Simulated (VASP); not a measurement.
# KMgH3 (Cmmm) in VASP: notebook

KMgH3 is run at these levels: r2SCAN; tasks: single point.

Everything below comes from runs of VASP 6.6.1. Logs are shortened: lines on timing, memory, paths and dates and some standing lists are left out, and cuts for length are marked.

## Step 1: The cell of the first run

The structure is orthorhombic, space group Cmmm (No. 65). The conventional cell has a = 5.657 Å, b = 5.728 Å, c = 4.025 Å, α = 90.00°, β = 90.00°, γ = 90.00°. Within 3.7 Å of K (site symmetry mmm) lie 12 H at 2.83 to 2.86 Å and 8 Mg at 3.47 to 3.50 Å. Within 2.7 Å of Mg (site symmetry mmm) lie 6 H at 2.01 Å. Within 2.7 Å of H (site symmetry mmm) lie 2 Mg at 2.01 Å. Within 2.7 Å of H (site symmetry 2/m) lie 2 Mg at 2.01 Å.

## Step 2: Single point, r2SCAN (strain +0.0125 x Voigt [0, 0, 0, 1, 0, 0])

The input, POSCAR:

```
KMgH3
1.0
    4.0250000000      0.0000000000      0.0000000000
    0.0000000000      4.0250000000      0.0251562500
    0.0000000000      0.0251562500      4.0250000000
K Mg H
1 1 3
Direct
    0.0000000000      0.0000000000      0.0000000000
    0.5000000000      0.5000000000      0.5000000000
    0.0000000000      0.5000000000      0.5000000000
    0.5000000000      0.0000000000      0.5000000000
    0.5000000000      0.5000000000      0.0000000000
```

The input, INCAR.step1:

```
  PREC = Accurate
  ENCUT = 520
  ISMEAR = 0
  SIGMA = 0.05
  LREAL = F
  LASPH = T
  NELM = 80
  NBANDS = 15
  GGA = PE
  ALGO = Normal
  EDIFF = 1E-4
  LWAVE = T
  LCHARG = F
```

The input, INCAR.step2:

```
  PREC = Accurate
  ENCUT = 520
  EDIFF = 1E-7
  ISMEAR = 0
  SIGMA = 0.05
  LREAL = F
  LASPH = T
  NELM = 80
  ALGO = Normal
  ISIF = 2
  LWAVE = F
  LCHARG = F
  METAGGA = R2SCAN
  LMIXTAU = T
  NBANDS = 15
  ISTART = 1
```

The input, KPOINTS:

```
Automatic mesh
0
Gamma
  6 6 6
```

Potentials or basis: VASP PAW PBE potentials, release 64 (K_sv, Mg, H).

The run is started by

```bash
cat potpaw_PBE.64/K_sv/POTCAR potpaw_PBE.64/Mg/POTCAR potpaw_PBE.64/H/POTCAR > POTCAR
cp INCAR.step1 INCAR
mpirun -np 1 vasp_std > vasp.out
cp INCAR.step2 INCAR
mpirun -np 1 vasp_std > vasp.out
```

OUTCAR:

```text
PREC = Accurate
   ENCUT = 520
   EDIFF = 1E-7
   ISMEAR = 0
   LREAL = F
   LASPH = T
   NELM = 80
   ISIF = 2
   METAGGA = R2SCAN
   ISTART = 1

 ion  position               nearest neighbor table
   1  0.000  0.000  0.000-   2 3.47   2 3.47   2 3.47   2 3.47   2 3.50   2 3.50   2 3.50   2 3.50

   2  0.500  0.500  0.500-   3 2.01   3 2.01   5 2.01   5 2.01   4 2.01   4 2.01   1 3.47   1 3.47
                             1 3.47   1 3.47   1 3.50   1 3.50   1 3.50   1 3.50
   3  0.000  0.500  0.500-   2 2.01   2 2.01
   4  0.500  0.000  0.500-   2 2.01   2 2.01
   5  0.500  0.500  0.000-   2 2.01   2 2.01

  LATTYP: Found a base centered orthorhombic cell.
 ALAT       =     5.6566332786
 B/A-ratio  =     1.0125786164
 C/A-ratio  =     0.7115539936

  Lattice vectors:

 A1 = (   0.0000000000,  -0.0251562500,  -4.0250000000)
 A2 = (   0.0000000000,   4.0250000000,   0.0251562500)
 A3 = (   4.0250000000,   0.0000000000,   0.0000000000)

Analysis of symmetry for initial positions (statically):
=====================================================================
 Subroutine PRICEL returns:
 Original cell was already a primitive cell.

 Routine SETGRP: Setting up the symmetry group for a
 base centered orthorhombic supercell.

 Subroutine GETGRP returns: Found  8 space group operations
 (whereof  8 operations were pure point group operations)
 out of a pool of  8 trial point group operations.

The static configuration has the point symmetry D_2h.

Analysis of symmetry for dynamics (positions and initial velocities):
=====================================================================
 Subroutine PRICEL returns:
 Original cell was already a primitive cell.

 Routine SETGRP: Setting up the symmetry group for a
 base centered orthorhombic supercell.

 Subroutine GETGRP returns: Found  8 space group operations
 (whereof  8 operations were pure point group operations)
 out of a pool of  8 trial point group operations.

The dynamic configuration has the point symmetry D_2h.

 Subroutine INISYM returns: Found  8 space group operations
 (whereof  8 operations are pure point group operations),
 and found     1 'primitive' translations

----------------------------------------------------------------------------------------

                                     Primitive cell

  volume of cell :      65.2050

  direct lattice vectors                    reciprocal lattice vectors
     4.025000000  0.000000000  0.000000000     0.248447205  0.000000000  0.000000000
     0.000000000  4.025000000  0.025156250     0.000000000  0.248456910 -0.001552856
     0.000000000  0.025156250  4.025000000     0.000000000 -0.001552856  0.248456910

  length of vectors
     4.025000000  4.025078613  4.025078613     0.248447205  0.248461763  0.248461763

  position of ions in fractional coordinates (direct lattice)
     0.000000000  0.000000000  0.000000000
     0.500000000  0.500000000  0.500000000
     0.000000000  0.500000000  0.500000000
     0.500000000  0.000000000  0.500000000
     0.500000000  0.500000000  0.000000000

  ion indices of the primitive-cell ions
   primitive index   ion index
                 1           1
                 2           2
                 3           3
                 4           4
                 5           5

----------------------------------------------------------------------------------------

 KPOINTS: Automatic mesh

Automatic generation of k-mesh.
 Grid dimensions read from file:
 generate k-points for:    6    6    6

 Generating k-lattice:

  Cartesian coordinates                     Fractional coordinates (reciprocal lattice)
     0.041407867  0.000000000  0.000000000     0.166666667  0.000000000  0.000000000
     0.000000000  0.041409485 -0.000258809     0.000000000  0.166666667  0.000000000
     0.000000000 -0.000258809  0.041409485     0.000000000  0.000000000  0.166666667

  Length of vectors
     0.041407867  0.041410294  0.041410294

  Shift w.r.t. Gamma in fractional coordinates (k-lattice)
     0.000000000  0.000000000  0.000000000

 Subroutine IBZKPT returns following result:
 ===========================================

 Found     52 irreducible k-points:

 Following reciprocal coordinates:
            Coordinates               Weight
  0.000000  0.000000  0.000000      1.000000
  0.166667  0.000000  0.000000      2.000000
  0.333333  0.000000  0.000000      2.000000
  0.500000  0.000000  0.000000      1.000000
  0.000000  0.166667  0.000000      4.000000
  0.166667  0.166667  0.000000      8.000000
[... 16 lines left out ...]
  0.333333  0.333333  0.166667      8.000000
  0.500000  0.333333  0.166667      4.000000
 [... further k-points ...]
   k-points           NKPTS =     52   k-points in BZ     NKDIM =     52   number of bands    NBANDS=     15
   number of dos      NEDOS =    301   number of ions     NIONS =      5
   total plane-waves  NPLWV =  27000
   dimension x,y,z NGX =    30 NGY =   30 NGZ =   30
   dimension x,y,z NGXF=    60 NGYF=   60 NGZF=   60
   ions per type =               1   1   3
   NGX,Y,Z   is equivalent  to a cutoff of  12.39, 12.39, 12.39 a.u.
   NGXF,Y,Z  is equivalent  to a cutoff of  24.78, 24.78, 24.78 a.u.
 SYSTEM =  unknown system
   PREC   = accura    normal or accurate (medium, high low for compatibility)
   ISTART =      1    job   : 0-new  1-cont  2-samecut
   ICHARG =      0    charge: 1-file 2-atom 10-const
   ISPIN  =      1    spin polarized calculation?
   LNONCOLLINEAR =      F non collinear calculations
   LSORBIT =      F    spin-orbit coupling
   LASPH  =      T    aspherical Exc in radial PAW
   ENCUT  =  520.0 eV  38.22 Ry    6.18 a.u.   7.48  7.48  7.48*2*pi/ulx,y,z
   NELM   =     80;   NELMIN=  2; NELMDL=  0     # of ELM steps
   EDIFF  = 0.1E-06   stopping-criterion for ELM
   LREAL  =      F    real-space projection
   EDIFFG = 0.1E-05   stopping-criterion for IOM
   NSW    =      0    number of steps for IOM
   IBRION =     -1    ionic relax: 0-MD 1-quasi-New 2-CG
   NFREE  =      0    steps in history (QN), initial steepest desc. (CG)
   ISIF   =      2    stress and relaxation
   ISYM   =      2    0-nonsym 1-usesym 2-fastsym
   POTIM  = 0.5000    time-step for ionic-motion
   TEBEG  =    0.0;   TEEND  =   0.0 temperature during run
   PSTRESS=    0.0 pullay stress
   NELECT =      14.0000    total number of electrons
   NUPDOWN=      -1.0000    fix difference up-down
   EMIN   =  10.00;   EMAX   =-10.00  energy-range for DOS
   EFERMI =   0.00;   METHOD = LEGACY
   ISMEAR =     0;   SIGMA  =   0.05  broadening in eV -4-tet -1-fermi 0-gaus
   EFERMI_NEDOS =   21; number of points for ismear=-14 and -15
   IALGO  =     38    algorithm
   IMIX   =      4    mixing-type and parameters
     AMIX     =   0.40;   BMIX     =  1.00
     AMIX_MAG =   1.60;   BMIX_MAG =  1.00
  volume/ion in A,a.u.               =      13.04        88.00
  Fermi-wavevector in a.u.,A,eV,Ry     =   0.980296  1.852491 13.074933  0.960980
  Thomas-Fermi vector in A             =   2.111215
   LORBIT       =      0    0 simple, 1 ext, 2 COOP (PROOUT), +10 PAW based schemes
   METAGGA = R2SCAN    functional components
   LHFCALC =     F    Hartree Fock is set to
   AEXX    =    0.0000 exact exchange contribution
   IVDW    =     0    specifies the selected vdW correction
   LEPSILON=     F    determine dielectric tensor
   LRPA    =     F    only Hartree local field effects (RPA)
 non-spin polarized calculation
 Gauss-broadening in eV      SIGMA  =   0.05
  energy-cutoff  :      520.00
  volume of cell :       65.20
 maximum number of plane-waves:      1773
 NGX is ok and might be reduce to    30
   NGX = 15   NGY = 15   NGZ = 15

 number of electron      13.9999996 magnetization

 Free energy of the ion-electron system (eV)
  ---------------------------------------------------
  ext. energy  EPLUGINS =         0.00000000
  ---------------------------------------------------
  free energy    TOTEN  =       -22.32008861 eV

  energy without entropy =      -22.32008861  energy(sigma->0) =      -22.32008861

 E-fermi :  -0.2132     XC(G=0):  -8.7038

 val. band max:       -0.5558549573   @ k =   0.5000   0.0000   0.0000
 cond. band min:       2.5193643136   @ k =   0.5000   0.5000   0.5000
 fundamental gap:      3.0752192709
 Fermi energy:        -0.2131530770

 k-point     1 :       0.0000    0.0000    0.0000
  band No.  band energies     occupation
      1     -30.6745      2.00000
      2     -13.3660      2.00000
      3     -13.3637      2.00000
      4     -13.3611      2.00000
      5      -6.0141      2.00000
      6      -0.9849      2.00000
      7      -0.9832      2.00000
      8       5.9200      0.00000
      9       5.9226      0.00000
     10       5.9267      0.00000
     11       8.2877      0.00000
     12       8.2959      0.00000
     13       9.3154      0.00000
     14       9.3523      0.00000
     15       9.3784      0.00000

 k-point     2 :       0.1667    0.0000    0.0000
  band No.  band energies     occupation
      1     -30.6716      2.00000
      2     -13.4247      2.00000
      3     -13.3611      2.00000
      4     -13.3562      2.00000
      5      -5.7503      2.00000
      6      -1.4053      2.00000
      7      -0.8866      2.00000
      8       5.8154      0.00000
      9       5.8327      0.00000
     10       6.1051      0.00000
     11       7.5691      0.00000
     12       8.5680      0.00000
     13       9.3180      0.00000
     14       9.3280      0.00000
     15       9.4626      0.00000
[... 365 lines left out ...]
      3     -13.4861      2.00000
      4     -13.3804      2.00000
      5      -4.1292      2.00000
      6      -2.2042      2.00000
      7      -1.8995      2.00000
      8       4.2452      0.00000
      9       5.4101      0.00000
     10       6.7415      0.00000
     11       7.3543      0.00000
     12       7.9095      0.00000
     13       9.3883      0.00000
     14      10.2961      0.00000
     15      10.3082      0.00000

 k-point    24 :       0.5000    0.3333    0.1667
  band No.  band energies     occupation
      1     -30.6522      2.00000
      2     -13.5428      2.00000
      3     -13.4818      2.00000
      4     -13.3740      2.00000
      5      -3.6489      2.00000
      6      -2.6722      2.00000
      7      -1.9362      2.00000
      8       4.6146      0.00000
      9       4.7661      0.00000
     10       6.4221      0.00000
     11       7.0600      0.00000
     12       8.4050      0.00000
     13       9.3328      0.00000
     14      10.6555      0.00000
     15      11.1932      0.00000

 [... further k-points ...]
[... 5 lines left out ...]
  --------------------------------------------------------------------------------------
  -------------------------------------------------------------------------------------
  Total       -0.4369400     -0.4356409     -0.4356409      0.0000000     -0.2073999      0.0000000
  in kB      -10.7362276    -10.7043060    -10.7043060      0.0000000     -5.0961060      0.0000000
  external PRESSURE =     -10.7149465 kB  Pullay stress =       0.0000000 kB

 VOLUME and BASIS-vectors are now :
 -----------------------------------------------------------------------------
  energy-cutoff  :      520.00
  volume of cell :       65.20
      direct lattice vectors                 reciprocal lattice vectors
     4.025000000  0.000000000  0.000000000     0.248447205  0.000000000  0.000000000
     0.000000000  4.025000000  0.025156250     0.000000000  0.248456910 -0.001552856
     0.000000000  0.025156250  4.025000000     0.000000000 -0.001552856  0.248456910

 POSITION                                       TOTAL-FORCE (eV/Angst)
 -----------------------------------------------------------------------------------
      0.00000      0.00000      0.00000         0.000000      0.000000      0.000000
      2.01250      2.02508      2.02508         0.000000     -0.000000      0.000000
      0.00000      2.02508      2.02508         0.000000      0.000000      0.000000
      2.01250      0.01258      2.01250         0.000000      0.000000      0.000000
      2.01250      2.01250      0.01258         0.000000      0.000000      0.000000
 -----------------------------------------------------------------------------------
    total drift:                                0.000000      0.000000     -0.000000

  FREE ENERGIE OF THE ION-ELECTRON SYSTEM (eV)
  ---------------------------------------------------
  free  energy   TOTEN  =       -22.3200886121 eV

  energy  without entropy=      -22.3200886121  energy(sigma->0) =      -22.32008861
```

Wall time 4.3 min (1 thread of Intel Xeon 8259CL, shared host); peak memory 0.21 GiB.

What came out:

```yaml
Free_energy: -22.3201 eV
Pressure: -1.1 GPa
Band_gap_on_the_k_mesh: 3.08 eV, indirect (least direct gap 5.10 eV)
```

Stress tensor (GPa, compression positive):
```
-1.07  0.00  0.00
 0.00 -1.07 -0.51
 0.00 -0.51 -1.07
```

Caveat: the cell differs from its parent crystal (strain +0.0125 x Voigt [0, 0, 0, 1, 0, 0]); the PAW data sets were made with another functional, which shifts forces and pressure a little. A k mesh can miss the band edges.

(Part 1 of 2 ends here.)
